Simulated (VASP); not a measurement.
# Si (P6/mmm) in VASP: notebook, part 2 of 2

VASP 6.6.1. Earlier steps stand in the parts before.

## 5. Single point, PBEsol (strain +0.030 along x and y, +0.030 along z, atoms carried along)

Contents of INCAR:

```
SYSTEM = Si
PREC = Accurate
ENCUT = 520
EDIFF = 1E-7
ISMEAR = 0
SIGMA = 0.15
LREAL = .FALSE.
LASPH = .TRUE.
NELM = 80
ALGO = Normal
ISIF = 2
LWAVE = .FALSE.
LCHARG = .FALSE.
GGA = PS
NBANDS = 8
```

Contents of KPOINTS:

```
Automatic mesh
0
G
  21 21 20
  0 0 0
```

Contents of POSCAR:

```
Si
1.0
    2.6991590993      0.0000000000      0.0000000000
   -1.3495795497      2.3375403489      0.0000000000
    0.0000000000      0.0000000000      2.5403450217
Si
1
Direct
    0.0000000000      0.0000000000      0.0000000000
```

Potentials or basis: VASP PAW PBE potentials, release 64 (Si).

Started as:

```console
> cat potpaw_PBE.64/Si/POTCAR > POTCAR
> mpirun -np 1 vasp_std > vasp.out
```

OUTCAR:

```text
SYSTEM = Si
   PREC = Accurate
   ENCUT = 520
   EDIFF = 1E-7
   ISMEAR = 0
   LREAL = .FALSE.
   LASPH = .TRUE.
   NELM = 80
   ISIF = 2
   GGA = PS

 ion  position               nearest neighbor table
   1  0.000  0.000  0.000-

  LATTYP: Found a hexagonal cell.
 ALAT       =     2.6991590993
 C/A-ratio  =     0.9411616464

  Lattice vectors:

 A1 = (   2.6991590993,   0.0000000000,   0.0000000000)
 A2 = (  -1.3495795497,   2.3375403489,   0.0000000000)
 A3 = (   0.0000000000,   0.0000000000,   2.5403450217)

Analysis of symmetry for initial positions (statically):
=====================================================================
 Subroutine PRICEL returns:
 Original cell was already a primitive cell.

 Routine SETGRP: Setting up the symmetry group for a
 hexagonal supercell.

 Subroutine GETGRP returns: Found 24 space group operations
 (whereof 24 operations were pure point group operations)
 out of a pool of 24 trial point group operations.

The static configuration has the point symmetry D_6h.

Analysis of symmetry for dynamics (positions and initial velocities):
=====================================================================
 Subroutine PRICEL returns:
 Original cell was already a primitive cell.

 Routine SETGRP: Setting up the symmetry group for a
 hexagonal supercell.

 Subroutine GETGRP returns: Found 24 space group operations
 (whereof 24 operations were pure point group operations)
 out of a pool of 24 trial point group operations.

The dynamic configuration has the point symmetry D_6h.

 Subroutine INISYM returns: Found 24 space group operations
 (whereof 24 operations are pure point group operations),
 and found     1 'primitive' translations

----------------------------------------------------------------------------------------

                                     Primitive cell

  volume of cell :      16.0280

[... 102 lines left out ...]
   EFERMI_NEDOS =   21; number of points for ismear=-14 and -15
   IALGO  =     38    algorithm
   IMIX   =      4    mixing-type and parameters
     AMIX     =   0.40;   BMIX     =  1.00
     AMIX_MAG =   1.60;   BMIX_MAG =  1.00
  volume/ion in A,a.u.               =      16.03       108.16
  Fermi-wavevector in a.u.,A,eV,Ry     =   1.030706  1.947752 14.454210  1.062354
  Thomas-Fermi vector in A             =   2.164817
   LORBIT       =      0    0 simple, 1 ext, 2 COOP (PROOUT), +10 PAW based schemes
   GGA     = PS    functional components
   LHFCALC =     F    Hartree Fock is set to
   AEXX    =    0.0000 exact exchange contribution
   IVDW    =     0    specifies the selected vdW correction
   LEPSILON=     F    determine dielectric tensor
   LRPA    =     F    only Hartree local field effects (RPA)
 non-spin polarized calculation
 Gauss-broadening in eV      SIGMA  =   0.15
  energy-cutoff  :      520.00
  volume of cell :       16.03
 maximum number of plane-waves:       447
 NGX is ok and might be reduce to    20
   NGX =  9   NGY =  9   NGZ =  9

 number of electron       4.0000000 magnetization

 Free energy of the ion-electron system (eV)
  ---------------------------------------------------
  ext. energy  EPLUGINS =         0.00000000
  ---------------------------------------------------
  free energy    TOTEN  =        -5.51835385 eV

  energy without entropy =       -5.51365286  energy(sigma->0) =       -5.51600335

 E-fermi :   8.5301     XC(G=0): -10.7813

 val. band max:        8.4938890376   @ k =   0.2381   0.0952   0.1000
 cond. band min:       8.5331396931   @ k =   0.3810   0.0476   0.4500
 fundamental gap:      0.0392506555
 Fermi energy:         8.5301201421

 k-point     1 :       0.0000    0.0000    0.0000
  band No.  band energies     occupation
      1      -4.8421      2.00000
      2      15.9228      0.00000
      3      15.9907      0.00000
      4      17.9753      0.00000
      5      17.9753      0.00000
      6      20.4565      0.00000
      7      20.4565      0.00000
      8      25.5904      0.00000
[... 243 lines left out ...]
 k-point    24 :       0.1905    0.0952    0.0000
  band No.  band energies     occupation
      1      -3.1747      2.00000
      2       9.9520      0.00000
      3      12.4903      0.00000
      4      17.3105      0.00000
      5      18.2297      0.00000
      6      21.1998      0.00000
      7      25.0495      0.00000
      8      28.7094      0.00000

 [... further k-points ...]
[... 5 lines left out ...]
  --------------------------------------------------------------------------------------
  -------------------------------------------------------------------------------------
  Total       -0.6962343     -0.6962343     -0.9417344      0.0000000     -0.0000000      0.0000000
  in kB      -69.5962235    -69.5962235    -94.1366481      0.0000000     -0.0000000      0.0000000
  external PRESSURE =     -77.7763650 kB  Pullay stress =       0.0000000 kB

 VOLUME and BASIS-vectors are now :
 -----------------------------------------------------------------------------
  energy-cutoff  :      520.00
  volume of cell :       16.03
      direct lattice vectors                 reciprocal lattice vectors
     2.699159099  0.000000000  0.000000000     0.370485756  0.213900051  0.000000000
    -1.349579550  2.337540349  0.000000000     0.000000000  0.427800102  0.000000000
     0.000000000  0.000000000  2.540345022     0.000000000  0.000000000  0.393647316

 POSITION                                       TOTAL-FORCE (eV/Angst)
 -----------------------------------------------------------------------------------
      0.00000      0.00000      0.00000         0.000000      0.000000      0.000000
 -----------------------------------------------------------------------------------
    total drift:                               -0.000000     -0.000000      0.000000

  FREE ENERGIE OF THE ION-ELECTRON SYSTEM (eV)
  ---------------------------------------------------
  free  energy   TOTEN  =        -5.5183538475 eV

  energy  without entropy=       -5.5136528618  energy(sigma->0) =       -5.51600335
```

OSZICAR:

```text
N       E                     dE             d eps       ncg     rms          rms(c)
DAV:   1    -0.281525254993E+01   -0.28153E+01   -0.17575E+03  8936   0.376E+02
DAV:   2    -0.551559581261E+01   -0.27003E+01   -0.25989E+01 12264   0.304E+01
DAV:   3    -0.553312049289E+01   -0.17525E-01   -0.17512E-01  9704   0.260E+00
DAV:   4    -0.553314355578E+01   -0.23063E-04   -0.23064E-04 13792   0.102E-01
DAV:   5    -0.553314356690E+01   -0.11120E-07   -0.10762E-07  9824   0.120E-03    0.265E+00
DAV:   6    -0.552381854727E+01    0.93250E-02   -0.32473E-03  9864   0.238E-01    0.148E+00
DAV:   7    -0.551840054374E+01    0.54180E-02   -0.61777E-03  9552   0.335E-01    0.138E-01
DAV:   8    -0.551835452291E+01    0.46021E-04   -0.10841E-04 11856   0.590E-02    0.975E-03
DAV:   9    -0.551835420774E+01    0.31518E-06   -0.32734E-06 11256   0.138E-02    0.651E-03
DAV:  10    -0.551835387146E+01    0.33627E-06   -0.58871E-07 11680   0.326E-03    0.112E-03
DAV:  11    -0.551835384751E+01    0.23956E-07   -0.16171E-08  5696   0.973E-04
   1 F= -.55183538E+01 E0= -.55160034E+01  d E =-.470099E-02
```

Run time: 24 s. Hardware: 1 thread of AMD EPYC 9R45 (Zen 5), shared host; peak memory 0.13 GiB.

What came out:

```
Free energy            : -5.5184 eV
Pressure               : -7.8 GPa
Band gap on the k mesh : none (metal or under the smearing width)
```

Levels at points of the mesh, in eV from the Fermi level:
| k point | band 1 | band 2 | band 3 | band 4 | band 5 | band 6 |
| --- | --- | --- | --- | --- | --- | --- |
| (0.00, 0.00, 0.00) | -13.37 | 7.39 | 7.46 | 9.45 | 9.45 | 11.93 |
| (0.00, 0.00, 0.50) | -8.88 | -6.65 | 12.62 | 12.62 | 14.50 | 14.50 |

Caveat: the PAW data sets were made with another functional, which shifts forces and pressure a little.

## 6. Summary

| cell | gap on the mesh (eV) | pressure (GPa) |
| --- | --- | --- |
| strain +0.030 along x and y, +0.000 along z, atoms carried along | none | -5.0 |
| strain +0.015 along x and y, +0.030 along z, atoms carried along | none | -5.4 |
| strain +0.030 along x and y, +0.015 along z, atoms carried along | none | -6.5 |
| strain +0.030 along x and y, +0.030 along z, atoms carried along | none | -7.8 |

Alike in all rows: task single point; level PBEsol; potentials or basis VASP PAW PBE potentials, release 64 (Si); no spin polarisation; k mesh 21 × 21 × 20; cutoff (eV) 520; smearing gaussian 0.15 eV.

Caveats: the PAW data sets were made with another functional, which shifts forces and pressure a little.

Absolute energies hang on the potentials; compare differences alone.
